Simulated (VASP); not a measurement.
# Cr2FeS4 (Daubreelite) (Fd-3m) in VASP: relaxation of cell and atoms with PBEsol+U

Aim: the relaxation of cell and atoms of Cr2FeS4 (Daubreelite) with PBEsol+U.

The COD entry that gives the cell may itself be a prediction, so a difference from it is no test against experiment.

Program: VASP 6.6.1. These are calculated values, not measurements. Logs are shortened: lines on timing, memory, paths and dates and some standing lists are left out, and cuts for length are marked.

## Step 1: Starting point

The structure is cubic, space group Fd-3m (No. 227). The conventional cell has a = 9.976 Å, b = 9.976 Å, c = 9.976 Å, α = 90.00°, β = 90.00°, γ = 90.00°. Fe (site symmetry -43m) is surrounded by 4 S at 2.32 Å. Around Cr (site symmetry -3m) lie 6 S at 2.40 Å. S (site symmetry 3m) has 1 Fe at 2.32 Å and 3 Cr at 2.40 Å as nearest neighbours.

## Step 2: Relaxation of cell and atoms, PBEsol+U, collinear spin, typed start

Contents of INCAR:

```
ALGO = Normal
EDIFF = 1E-7
EDIFFG = -0.02
ENCUT = 600
GGA = PS
IBRION = 2
ISIF = 3
ISMEAR = 0
ISPIN = 2
KPAR = 4
LASPH = T
LCHARG = F
LDAU = T
LDAUJ = 0 0 0
LDAUL = 2 2 -1
LDAUPRINT = 1
LDAUTYPE = 2
LDAUU = 5.3 3.7 0
LMAXMIX = 4
LORBIT = 11
LREAL = F
LWAVE = F
MAGMOM = -3 -3 3 3 3 3 0 0 0 0 0 0 0 0
NELM = 150
NSW = 60
PREC = Accurate
SIGMA = 0.02
```

Contents of KPOINTS:

```
k-points
0
Gamma
  4 4 4
```

Contents of POSCAR:

```
Cr2FeS4
1.0
    0.0000000000      4.9881500000      4.9881500000
    4.9881500000      0.0000000000      4.9881500000
    4.9881500000      4.9881500000      0.0000000000
Fe Cr S
2 4 8
Direct
    0.0000000000      0.0000000000      0.0000000000
    0.2500000000      0.2500000000      0.2500000000
    0.6250000000      0.1250000000      0.6250000000
    0.6250000000      0.6250000000      0.1250000000
    0.1250000000      0.6250000000      0.6250000000
    0.6250000000      0.6250000000      0.6250000000
    0.8654600000      0.8654600000      0.4036200000
    0.3845400000      0.8463800000      0.3845400000
    0.8654600000      0.8654600000      0.8654600000
    0.8463800000      0.3845400000      0.3845400000
    0.8654600000      0.4036200000      0.8654600000
    0.3845400000      0.3845400000      0.8463800000
    0.4036200000      0.8654600000      0.8654600000
    0.3845400000      0.3845400000      0.3845400000
```

Potentials or basis: VASP PAW PBE potentials, release 64 (Fe, Cr_pv, S).

On the command line:

```bash
$ cat potpaw_PBE.64/Fe/POTCAR potpaw_PBE.64/Cr_pv/POTCAR potpaw_PBE.64/S/POTCAR > POTCAR
$ mpirun -np 4 vasp_std > vasp.out
```

OUTCAR:

```text
EDIFF = 1E-7
   EDIFFG = -0.02
   ENCUT = 600
   GGA = PS
   IBRION = 2
   ISIF = 3
   ISMEAR = 0
   ISPIN = 2
   LASPH = T
   LORBIT = 11
   LREAL = F
   NELM = 150
   NSW = 60
   PREC = Accurate

 ion  position               nearest neighbor table
   1  0.000  0.000  0.000-   7 2.32  11 2.32  13 2.32   9 2.32
   2  0.250  0.250  0.250-   8 2.32  10 2.32  12 2.32  14 2.32
   3  0.625  0.125  0.625-   9 2.40  14 2.40  10 2.40  12 2.40  13 2.40   7 2.40
   4  0.625  0.625  0.125-   9 2.40  14 2.40  10 2.40  11 2.40  13 2.40   8 2.40
   5  0.125  0.625  0.625-   9 2.40  14 2.40   7 2.40  11 2.40  12 2.40   8 2.40
   6  0.625  0.625  0.625-   7 2.40   8 2.40  10 2.40  11 2.40  12 2.40  13 2.40
   7  0.865  0.865  0.404-   1 2.32   6 2.40   5 2.40   3 2.40
   8  0.385  0.846  0.385-   2 2.32   6 2.40   5 2.40   4 2.40
   9  0.865  0.865  0.865-   1 2.32   3 2.40   4 2.40   5 2.40
  10  0.846  0.385  0.385-   2 2.32   6 2.40   4 2.40   3 2.40
  11  0.865  0.404  0.865-   1 2.32   6 2.40   5 2.40   4 2.40
  12  0.385  0.385  0.846-   2 2.32   6 2.40   5 2.40   3 2.40
  13  0.404  0.865  0.865-   1 2.32   6 2.40   4 2.40   3 2.40
  14  0.385  0.385  0.385-   2 2.32   3 2.40   4 2.40   5 2.40

  LATTYP: Found a face centered cubic cell.
 ALAT       =     9.9763000000

  Lattice vectors:

 A1 = (   0.0000000000,   4.9881500000,   4.9881500000)
 A2 = (   4.9881500000,   0.0000000000,   4.9881500000)
 A3 = (   4.9881500000,   4.9881500000,   0.0000000000)

Analysis of symmetry for initial positions (statically):
=====================================================================
 Subroutine PRICEL returns:
 Original cell was already a primitive cell.

 Routine SETGRP: Setting up the symmetry group for a
 face centered cubic supercell.

 Subroutine GETGRP returns: Found 48 space group operations
 (whereof 24 operations were pure point group operations)
 out of a pool of 48 trial point group operations.

The static configuration has the point symmetry T_d .
 The point group associated with its full space group is O_h .

Analysis of symmetry for dynamics (positions and initial velocities):
=====================================================================
 Subroutine PRICEL returns:
 Original cell was already a primitive cell.

 Routine SETGRP: Setting up the symmetry group for a
 face centered cubic supercell.

 Subroutine GETGRP returns: Found 48 space group operations
 (whereof 24 operations were pure point group operations)
 out of a pool of 48 trial point group operations.

The dynamic configuration has the point symmetry T_d .
 The point group associated with its full space group is O_h .

Analysis of structural, dynamic, and magnetic symmetry:
=====================================================================
 Subroutine PRICEL returns:
 Original cell was already a primitive cell.

 Routine SETGRP: Setting up the symmetry group for a
 face centered cubic supercell.

 Subroutine GETGRP returns: Found 48 space group operations
 (whereof 24 operations were pure point group operations)
 out of a pool of 48 trial point group operations.

The overall configuration has the point symmetry T_d .
 The point group associated with its full space group is O_h .

 Subroutine INISYM returns: Found 48 space group operations
 (whereof 24 operations are pure point group operations),
 and found     1 'primitive' translations

----------------------------------------------------------------------------------------

                                     Primitive cell

  volume of cell :     248.2267

  direct lattice vectors                    reciprocal lattice vectors
     0.000000000  4.988150000  4.988150000    -0.100237563  0.100237563  0.100237563
     4.988150000  0.000000000  4.988150000     0.100237563 -0.100237563  0.100237563
     4.988150000  4.988150000  0.000000000     0.100237563  0.100237563 -0.100237563

  length of vectors
     7.054309381  7.054309381  7.054309381     0.173616552  0.173616552  0.173616552

  position of ions in fractional coordinates (direct lattice)
     0.000000000  0.000000000  0.000000000
     0.250000000  0.250000000  0.250000000
     0.625000000  0.125000000  0.625000000
     0.625000000  0.625000000  0.125000000
     0.125000000  0.625000000  0.625000000
     0.625000000  0.625000000  0.625000000
     0.865460000  0.865460000  0.403620000
[... 85 lines left out ...]
   ISIF   =      3    stress and relaxation
   ISYM   =      2    0-nonsym 1-usesym 2-fastsym
   POTIM  = 0.5000    time-step for ionic-motion
   TEBEG  =    0.0;   TEEND  =   0.0 temperature during run
   PSTRESS=    0.0 pullay stress
   NELECT =     112.0000    total number of electrons
   NUPDOWN=      -1.0000    fix difference up-down
   EMIN   =  10.00;   EMAX   =-10.00  energy-range for DOS
   EFERMI =   0.00;   METHOD = LEGACY
   ISMEAR =     0;   SIGMA  =   0.02  broadening in eV -4-tet -1-fermi 0-gaus
   EFERMI_NEDOS =   21; number of points for ismear=-14 and -15
   IALGO  =     38    algorithm
   IMIX   =      4    mixing-type and parameters
     AMIX     =   0.40;   BMIX     =  1.00
     AMIX_MAG =   1.60;   BMIX_MAG =  1.00
  volume/ion in A,a.u.               =      17.73       119.65
  Fermi-wavevector in a.u.,A,eV,Ry     =   1.255639  2.372813 21.451331  1.576628
  Thomas-Fermi vector in A             =   2.389386
   LORBIT       =     11    0 simple, 1 ext, 2 COOP (PROOUT), +10 PAW based schemes
 LDA+U is selected, type is set to LDAUTYPE =  2
   angular momentum for each species LDAUL =     2    2   -1
   U (eV)           for each species LDAUU =   5.3  3.7  0.0
   J (eV)           for each species LDAUJ =   0.0  0.0  0.0
   GGA     = PS    functional components
   LHFCALC =     F    Hartree Fock is set to
   AEXX    =    0.0000 exact exchange contribution
   IVDW    =     0    specifies the selected vdW correction
   LEPSILON=     F    determine dielectric tensor
   LRPA    =     F    only Hartree local field effects (RPA)
 conjugate gradient relaxation of ions
 spin polarized calculation
 Gauss-broadening in eV      SIGMA  =   0.02
  energy-cutoff  :      600.00
  volume of cell :      248.23
 maximum number of plane-waves:      8363
   NGX = 29   NGY = 29   NGZ = 29

--------------------------------------- Ionic step        1  -------------------------------------------

 number of electron     112.0000000 magnetization       3.9999312

 Free energy of the ion-electron system (eV)
  ---------------------------------------------------
  ext. energy  EPLUGINS =         0.00000000
  ---------------------------------------------------
  free energy    TOTEN  =       -86.54221105 eV

  energy without entropy =      -86.53868071  energy(sigma->0) =      -86.54044588

------------------------ aborting loop because EDIFF is reached ----------------------------------------

  FORCE on cell =-STRESS in cart. coord.  units (eV):
  Direction    XX          YY          ZZ          XY          YZ          ZX
  --------------------------------------------------------------------------------------
  -------------------------------------------------------------------------------------
  Total        1.6558953      1.6558953      1.6558953      0.0000000      0.0000000     -0.0000000
  in kB       10.6879628     10.6879628     10.6879628      0.0000000      0.0000000     -0.0000000
  external PRESSURE =      10.6879628 kB  Pullay stress =       0.0000000 kB
[... 329 lines left out ...]
--------------------------------------- Ionic step        4  -------------------------------------------

 number of electron     112.0000021 magnetization       4.0000010

 Free energy of the ion-electron system (eV)
  ---------------------------------------------------
  ext. energy  EPLUGINS =         0.00000000
  ---------------------------------------------------
  free energy    TOTEN  =       -86.56990366 eV

  energy without entropy =      -86.56686068  energy(sigma->0) =      -86.56838217

 E-fermi :   5.6543     XC(G=0): -10.5164

 val. band max:        5.6460656252   @ k =  -0.2500   0.5000   0.2500
 cond. band min:       5.6593257128   @ k =   0.5000   0.2500   0.0000
 fundamental gap:      0.0132600875
 Fermi energy:         5.6542770696

 spin component 1

 k-point     1 :       0.0000    0.0000    0.0000
  band No.  band energies     occupation
      1     -38.8383      1.00000
      2     -38.8248      1.00000
      3     -38.8248      1.00000
      4     -38.8248      1.00000
      5     -38.8194      1.00000
      6     -38.8193      1.00000
[... 557 lines left out ...]
     67       7.0405      0.00000
     68       7.0405      0.00000
 Fermi energy:         5.6542770696

 spin component 2

 k-point     1 :       0.0000    0.0000    0.0000
  band No.  band energies     occupation
      1     -35.6454      1.00000
      2     -35.6454      1.00000
      3     -35.6454      1.00000
      4     -35.6425      1.00000
      5     -35.6425      1.00000
      6     -35.6360      1.00000
[... 557 lines left out ...]
     67       9.1471      0.00000
     68       9.1471      0.00000
 [bands above 68 left out]

------------------------ aborting loop because EDIFF is reached ----------------------------------------

  FORCE on cell =-STRESS in cart. coord.  units (eV):
  Direction    XX          YY          ZZ          XY          YZ          ZX
  --------------------------------------------------------------------------------------
  -------------------------------------------------------------------------------------
  Total       -0.1049021     -0.1049021     -0.1049021      0.0000000     -0.0000000      0.0000000
  in kB       -0.6706473     -0.6706473     -0.6706473      0.0000000     -0.0000000      0.0000000
  external PRESSURE =      -0.6706473 kB  Pullay stress =       0.0000000 kB
[... 29 lines left out ...]
  FREE ENERGIE OF THE ION-ELECTRON SYSTEM (eV)
  ---------------------------------------------------
  free  energy   TOTEN  =       -86.5699036556 eV

  energy  without entropy=      -86.5668606815  energy(sigma->0) =      -86.56838217

 reached required accuracy - stopping structural energy minimisation

 total charge

# of ion       s       p       d       tot
------------------------------------------
    1        0.396   0.439   6.013   6.848
    2        0.396   0.439   6.013   6.848
    3        0.280   6.279   4.050  10.610
    4        0.280   6.279   4.050  10.610
    5        0.280   6.279   4.050  10.610
    6        0.280   6.279   4.050  10.610
    7        1.318   2.423   0.000   3.741
    8        1.318   2.423   0.000   3.741
    9        1.318   2.423   0.000   3.741
   10        1.318   2.423   0.000   3.741
   11        1.318   2.423   0.000   3.741
   12        1.318   2.423   0.000   3.741
   13        1.318   2.423   0.000   3.741
   14        1.318   2.423   0.000   3.741
--------------------------------------------------
tot         12.457  45.378  28.229  86.063

 magnetization (x)

# of ion       s       p       d       tot
------------------------------------------
    1       -0.022  -0.045  -3.688  -3.756
    2       -0.022  -0.045  -3.688  -3.756
    3        0.033   0.029   3.139   3.202
    4        0.033   0.029   3.139   3.202
    5        0.033   0.029   3.139   3.202
    6        0.033   0.029   3.139   3.202
    7       -0.012  -0.170   0.000  -0.182
    8       -0.012  -0.170   0.000  -0.182
    9       -0.012  -0.170   0.000  -0.182
   10       -0.012  -0.170   0.000  -0.182
   11       -0.012  -0.170   0.000  -0.182
   12       -0.012  -0.170   0.000  -0.182
   13       -0.012  -0.170   0.000  -0.182
   14       -0.012  -0.170   0.000  -0.182
--------------------------------------------------
tot         -0.005  -1.334   5.178   3.840
```

Run time: 5.8 min. Hardware: 4 MPI ranks of Intel Xeon 6975P-C (Granite Rapids), shared host; peak memory 0.75 GiB.

What came out:

* Free energy: -86.5699 eV
* Relaxed volume: 17.90 Å³/atom
* Relaxed cell: a = 7.077 Å, b = 7.077 Å, c = 7.077 Å, α = 60.00°, β = 60.00°, γ = 60.00°
* Space group after relaxing (to 0.05 Å): Fd-3m (No. 227)
* Energy gained by relaxing: 2.0 meV/atom
* Ionic steps: 4
* Pressure after relaxing: -0.1 GPa
* Largest force after relaxing: 0.015 eV/Å
* Band gap on the k mesh: none (metal or under the smearing width)
* Net moment: 4.00 μB per cell
* Site moments: Fe -3.76; Cr +3.20; S -0.18 μB
* Valence electrons inside the program's atomic spheres: Fe 6.85; Cr 10.61; S 3.74

Forces on the atoms (eV/Å):
```
Fe   0.000  0.000  0.000
Fe   0.000  0.000  0.000
Cr   0.000  0.000  0.000
Cr   0.000  0.000  0.000
Cr   0.000  0.000  0.000
Cr   0.000  0.000  0.000
S   -0.008 -0.008  0.008
S    0.008 -0.008  0.008
S    0.008  0.008  0.008
S   -0.008  0.008  0.008
S   -0.008  0.008 -0.008
S    0.008  0.008 -0.008
S    0.008 -0.008 -0.008
S   -0.008 -0.008 -0.008
```

Step by step:
```tsv
step	energy change (eV)	largest force (eV/Å)	pressure (GPa)	volume (Å³)
1	0.0000	0.2977	1.07	248.23
2	-0.0228	0.0251	-0.71	252.50
3	-0.0245	0.0805	-0.35	251.60
4	-0.0277	0.0146	-0.07	250.61
```

Final structure:
```
Fe Cr S
1.0
     0.00000    5.00407    5.00407
     5.00407    0.00000    5.00407
     5.00407    5.00407    0.00000
Fe Cr S
2 4 8
Direct
  0.00000 0.00000 0.00000
  0.25000 0.25000 0.25000
  0.62500 0.12500 0.62500
  0.62500 0.62500 0.12500
  0.12500 0.62500 0.62500
  0.62500 0.62500 0.62500
  0.86640 0.86640 0.40079
  0.38360 0.84921 0.38360
  0.86640 0.86640 0.86640
  0.84921 0.38360 0.38360
  0.86640 0.40079 0.86640
  0.38360 0.38360 0.84921
  0.40079 0.86640 0.86640
  0.38360 0.38360 0.38360
```

Levels at points of the mesh, in eV from the Fermi level:
Spin up:
| k point | band 55 | band 56 | band 57 | band 58 | band 59 | band 60 | band 61 | band 62 |
| --- | --- | --- | --- | --- | --- | --- | --- | --- |
| (0.00, 0.00, 0.00) | -1.57 | -1.57 | -0.21 | -0.21 | -0.21 | 0.82 | 0.82 | 1.21 |
| (0.50, 0.00, 0.00) | -1.39 | -1.39 | 0.11 | 0.11 | 0.24 | 0.25 | 0.29 | 0.43 |
| (0.50, 0.50, 0.00) | -1.31 | -1.31 | -0.13 | -0.13 | -0.09 | -0.09 | 0.35 | 0.35 |
Spin down:
```csv
k point,band 51,band 52,band 53,band 54,band 55,band 56,band 57,band 58
"(0.00, 0.00, 0.00)",-2.14,-0.70,-0.70,-0.70,0.93,1.38,1.38,2.49
"(0.50, 0.00, 0.00)",-1.72,-1.72,-1.22,-1.22,2.07,2.08,2.08,2.39
"(0.50, 0.50, 0.00)",-1.86,-1.86,-1.79,-1.79,1.86,1.86,2.51,2.51
```

Eigenvalues of the final occupation matrices:
| site | spin | trace | eigenvalues |
| --- | --- | --- | --- |
| site 1 d | 1 | 1.17 | 0.04 0.04 0.37 0.37 0.37 |
| site 1 d | 2 | 4.86 | 0.96 0.96 0.98 0.98 0.98 |
| site 2 d | 1 | 1.17 | 0.04 0.04 0.37 0.37 0.37 |
| site 2 d | 2 | 4.86 | 0.96 0.96 0.98 0.98 0.98 |
| site 3 d | 1 | 3.61 | 0.45 0.45 0.90 0.91 0.91 |
| site 3 d | 2 | 0.46 | 0.03 0.03 0.03 0.19 0.19 |
| site 4 d | 1 | 3.61 | 0.45 0.45 0.90 0.91 0.91 |
| site 4 d | 2 | 0.46 | 0.03 0.03 0.03 0.19 0.19 |
| site 5 d | 1 | 3.61 | 0.45 0.45 0.90 0.91 0.91 |
| site 5 d | 2 | 0.46 | 0.03 0.03 0.03 0.19 0.19 |
| site 6 d | 1 | 3.61 | 0.45 0.45 0.90 0.91 0.91 |
| site 6 d | 2 | 0.46 | 0.03 0.03 0.03 0.19 0.19 |

Caveat: the PAW data sets were made with another functional, which shifts forces and pressure a little. The state reached can hang on the start; a lower one may exist.
